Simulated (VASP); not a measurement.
# Lu7As8 (a cell with a defect) in VASP: single point with r2SCAN

Aim: the single point of Lu7As8 (a cell with a defect) with r2SCAN.

Everything below comes from runs of VASP 6.6.1. Logs are shortened: lines on timing, memory, paths and dates and some standing lists are left out, and cuts for length are marked.

## 1. The cell of the first run

The cell holds a defect, 15 atoms: a = 8.028 Å, b = 8.028 Å, c = 8.028 Å, α = 60.00°, β = 60.00°, γ = 60.00°.

## 2. Single point, r2SCAN

File POSCAR:

```
Lu7As8
1.0
    0.0000000000      5.6763800000      5.6763800000
    5.6763800000      0.0000000000      5.6763800000
    5.6763800000      5.6763800000      0.0000000000
As Lu
8 7
Direct
    0.0000000000      0.0000000000      0.0000000000
    0.0000000000      0.0000000000      0.5000000000
    0.0000000000      0.5000000000      0.0000000000
    0.0000000000      0.5000000000      0.5000000000
    0.5000000000      0.0000000000      0.0000000000
    0.5000000000      0.0000000000      0.5000000000
    0.5000000000      0.5000000000      0.0000000000
    0.5000000000      0.5000000000      0.5000000000
    0.2500000000      0.2500000000      0.7500000000
    0.2500000000      0.7500000000      0.2500000000
    0.2500000000      0.7500000000      0.7500000000
    0.7500000000      0.2500000000      0.2500000000
    0.7500000000      0.2500000000      0.7500000000
    0.7500000000      0.7500000000      0.2500000000
    0.7500000000      0.7500000000      0.7500000000
```

File INCAR.step1:

```
SYSTEM = Lu7As8
PREC = Accurate ; ENCUT = 580
ISMEAR = 1 ; SIGMA = 0.15
LREAL = .FALSE. ; LASPH = .TRUE.
NELM = 120 ; NBANDS = 120
GGA = PE ; ALGO = Normal
EDIFF = 1E-5 ; LWAVE = .TRUE.
LCHARG = .FALSE. ; GGA_COMPAT = .FALSE.
```

File INCAR.step2:

```
SYSTEM = Lu7As8
PREC = Accurate ; ENCUT = 580
EDIFF = 1E-6 ; ISMEAR = 1
SIGMA = 0.15 ; LREAL = .FALSE.
LASPH = .TRUE. ; NELM = 120
ALGO = Normal ; ISIF = 2
LWAVE = .FALSE. ; LCHARG = .FALSE.
METAGGA = R2SCAN ; LMIXTAU = .TRUE.
NBANDS = 120 ; ISTART = 1
GGA_COMPAT = .FALSE.
```

File KPOINTS:

```
Automatic mesh
0
G
  2 2 2
  0 0 0
```

Potentials or basis: VASP PAW PBE potentials, release 64 (As, Lu).

Command:

```console
cat potpaw_PBE.64/As/POTCAR potpaw_PBE.64/Lu/POTCAR > POTCAR
cp INCAR.step1 INCAR
mpirun -np 1 vasp_std > vasp.out
cp INCAR.step2 INCAR
mpirun -np 1 vasp_std > vasp.out
```

OUTCAR:

```text
SYSTEM = Lu7As8
   PREC = Accurate
   ENCUT = 580
   EDIFF = 1E-6
   ISMEAR = 1
   LREAL = .FALSE.
   LASPH = .TRUE.
   NELM = 120
   ISIF = 2
   METAGGA = R2SCAN
   ISTART = 1

 ion  position               nearest neighbor table
   1  0.000  0.000  0.000-   9 2.84  10 2.84  11 2.84  12 2.84  13 2.84  14 2.84
   2  0.000  0.000  0.500-  10 2.84  11 2.84  12 2.84  13 2.84  15 2.84
   3  0.000  0.500  0.000-   9 2.84  11 2.84  12 2.84  14 2.84  15 2.84
   4  0.000  0.500  0.500-   9 2.84  10 2.84  13 2.84  14 2.84  15 2.84
   5  0.500  0.000  0.000-   9 2.84  10 2.84  13 2.84  14 2.84  15 2.84
   6  0.500  0.000  0.500-   9 2.84  11 2.84  12 2.84  14 2.84  15 2.84
   7  0.500  0.500  0.000-  10 2.84  11 2.84  12 2.84  13 2.84  15 2.84
   8  0.500  0.500  0.500-   9 2.84  10 2.84  11 2.84  12 2.84  13 2.84  14 2.84
   9  0.250  0.250  0.750-   1 2.84   3 2.84   4 2.84   5 2.84   6 2.84   8 2.84
  10  0.250  0.750  0.250-   1 2.84   2 2.84   4 2.84   5 2.84   7 2.84   8 2.84
  11  0.250  0.750  0.750-   1 2.84   2 2.84   3 2.84   6 2.84   7 2.84   8 2.84
  12  0.750  0.250  0.250-   1 2.84   2 2.84   3 2.84   6 2.84   7 2.84   8 2.84
  13  0.750  0.250  0.750-   1 2.84   2 2.84   4 2.84   5 2.84   7 2.84   8 2.84
  14  0.750  0.750  0.250-   1 2.84   3 2.84   4 2.84   5 2.84   6 2.84   8 2.84
  15  0.750  0.750  0.750-   2 2.84   3 2.84   4 2.84   5 2.84   6 2.84   7 2.84

  LATTYP: Found a face centered cubic cell.
 ALAT       =    11.3527600000

  Lattice vectors:

 A1 = (   0.0000000000,   5.6763800000,   5.6763800000)
 A2 = (   5.6763800000,   0.0000000000,   5.6763800000)
 A3 = (   5.6763800000,   5.6763800000,   0.0000000000)

Analysis of symmetry for initial positions (statically):
=====================================================================
 Subroutine PRICEL returns:
 Original cell was already a primitive cell.

 Routine SETGRP: Setting up the symmetry group for a
 face centered cubic supercell.

 Subroutine GETGRP returns: Found 48 space group operations
 (whereof 24 operations were pure point group operations)
 out of a pool of 48 trial point group operations.

The static configuration has the point symmetry T_d .
 The point group associated with its full space group is O_h .

Analysis of symmetry for dynamics (positions and initial velocities):
=====================================================================
 Subroutine PRICEL returns:
 Original cell was already a primitive cell.

 Routine SETGRP: Setting up the symmetry group for a
 face centered cubic supercell.

[... 127 lines left out ...]
   IMIX   =      4    mixing-type and parameters
     AMIX     =   0.40;   BMIX     =  1.00
     AMIX_MAG =   1.60;   BMIX_MAG =  1.00
  volume/ion in A,a.u.               =      24.39       164.57
  Fermi-wavevector in a.u.,A,eV,Ry     =   1.371322  2.591423 25.586092  1.880525
  Thomas-Fermi vector in A             =   2.497029
   LORBIT       =      0    0 simple, 1 ext, 2 COOP (PROOUT), +10 PAW based schemes
   METAGGA = R2SCAN    functional components
   LHFCALC =     F    Hartree Fock is set to
   AEXX    =    0.0000 exact exchange contribution
   IVDW    =     0    specifies the selected vdW correction
   LEPSILON=     F    determine dielectric tensor
   LRPA    =     F    only Hartree local field effects (RPA)
 non-spin polarized calculation
 Methfessel and Paxton  Order N= 1 SIGMA  =   0.15
  energy-cutoff  :      580.00
  volume of cell :      365.80
 maximum number of plane-waves:     11660
 NGX is ok and might be reduce to    64
   NGX = 31   NGY = 31   NGZ = 31

 number of electron     214.9999985 magnetization

 Free energy of the ion-electron system (eV)
  ---------------------------------------------------
  ext. energy  EPLUGINS =         0.00000000
  ---------------------------------------------------
  free energy    TOTEN  =      -404.53142637 eV

  energy without entropy =     -404.54396728  energy(sigma->0) =     -404.53560667

 E-fermi :   2.6751     XC(G=0): -10.9394

 val. band max:        2.6063791970   @ k =   0.5000   0.5000   0.0000
 cond. band min:       2.8273094685   @ k =   0.5000   0.0000   0.0000
 fundamental gap:      0.2209302715
 Fermi energy:         2.6751192847

 k-point     1 :       0.0000    0.0000    0.0000
  band No.  band energies     occupation
      1     -54.7923      2.00000
      2     -54.7898      2.00000
      3     -54.7898      2.00000
      4     -54.7898      2.00000
      5     -54.7884      2.00000
      6     -54.7884      2.00000
[... 355 lines left out ...]
    118       6.6614      0.00000
    119       6.8484      0.00000
 [bands above 119 left out]

------------------------ aborting loop because EDIFF is reached ----------------------------------------

  FORCE on cell =-STRESS in cart. coord.  units (eV):
  Direction    XX          YY          ZZ          XY          YZ          ZX
  --------------------------------------------------------------------------------------
  -------------------------------------------------------------------------------------
  Total       -0.0057218     -0.0057218     -0.0057218      0.0000000     -0.0000000     -0.0000000
  in kB       -0.0250611     -0.0250611     -0.0250611      0.0000000     -0.0000000     -0.0000000
  external PRESSURE =      -0.0250611 kB  Pullay stress =       0.0000000 kB

 VOLUME and BASIS-vectors are now :
 -----------------------------------------------------------------------------
  energy-cutoff  :      580.00
  volume of cell :      365.80
      direct lattice vectors                 reciprocal lattice vectors
     0.000000000  5.676380000  5.676380000    -0.088084307  0.088084307  0.088084307
     5.676380000  0.000000000  5.676380000     0.088084307 -0.088084307  0.088084307
     5.676380000  5.676380000  0.000000000     0.088084307  0.088084307 -0.088084307

 POSITION                                       TOTAL-FORCE (eV/Angst)
 -----------------------------------------------------------------------------------
      0.00000      0.00000      0.00000        -0.000000      0.000000     -0.000000
      2.83819      2.83819      0.00000        -0.000000      0.000000     -0.233441
      2.83819      0.00000      2.83819        -0.000000     -0.233441     -0.000000
      5.67638      2.83819      2.83819         0.233441      0.000000     -0.000000
      0.00000      2.83819      2.83819        -0.233441      0.000000     -0.000000
      2.83819      5.67638      2.83819        -0.000000      0.233441     -0.000000
      2.83819      2.83819      5.67638        -0.000000      0.000000      0.233441
      5.67638      5.67638      5.67638        -0.000000      0.000000     -0.000000
      5.67638      5.67638      2.83819        -0.000000      0.000000     -0.000000
      5.67638      2.83819      5.67638        -0.000000      0.000000     -0.000000
      8.51457      5.67638      5.67638        -0.000000      0.000000     -0.000000
      2.83819      5.67638      5.67638        -0.000000      0.000000     -0.000000
      5.67638      8.51457      5.67638        -0.000000      0.000000     -0.000000
      5.67638      5.67638      8.51457        -0.000000      0.000000     -0.000000
      8.51457      8.51457      8.51457        -0.000000      0.000000     -0.000000
 -----------------------------------------------------------------------------------
    total drift:                                0.000000      0.000000      0.000000

  FREE ENERGIE OF THE ION-ELECTRON SYSTEM (eV)
  ---------------------------------------------------
  free  energy   TOTEN  =      -404.5314263680 eV

  energy  without entropy=     -404.5439672821  energy(sigma->0) =     -404.53560667
```

OUTCAR.step1:

```text
SYSTEM = Lu7As8
   PREC = Accurate
   ENCUT = 580
   ISMEAR = 1
   LREAL = .FALSE.
   LASPH = .TRUE.
[... 618 lines left out ...]
      5.67638      8.51457      5.67638         0.000000      0.000000      0.000000
      5.67638      5.67638      8.51457         0.000000      0.000000      0.000000
      8.51457      8.51457      8.51457         0.000000      0.000000      0.000000
 -----------------------------------------------------------------------------------
    total drift:                                0.000000      0.000000      0.000000

  FREE ENERGIE OF THE ION-ELECTRON SYSTEM (eV)
  ---------------------------------------------------
  free  energy   TOTEN  =       -85.8427118124 eV

  energy  without entropy=      -85.8550898714  energy(sigma->0) =      -85.84683783
```

Wall time 13 min (1 thread of AMD EPYC 9R45 (Zen 5), shared host); peak memory 0.66 GiB.

Results:

```yaml
Free_energy: -404.5314 eV
Pressure: 0.0 GPa
Largest_force: 0.233 eV/Å
Band_gap_on_the_k_mesh: zero (an odd number of electrons rules out a gap without spin polarisation)
```

Forces on the atoms (eV/Å):
```
As   0.000  0.000  0.000
As   0.000  0.000 -0.233
As   0.000 -0.233  0.000
As   0.233  0.000  0.000
As  -0.233  0.000  0.000
As   0.000  0.233  0.000
As   0.000  0.000  0.233
As   0.000  0.000  0.000
Lu   0.000  0.000  0.000
Lu   0.000  0.000  0.000
Lu   0.000  0.000  0.000
Lu   0.000  0.000  0.000
Lu   0.000  0.000  0.000
Lu   0.000  0.000  0.000
Lu   0.000  0.000  0.000
```

Caveat: the k points lie up to 0.48 Å⁻¹ apart, too coarse for converged energies and pressures of a metal; the PAW data sets were made with another functional, which shifts forces and pressure a little; spin-orbit coupling is left out, which moves the levels of the heavy elements.
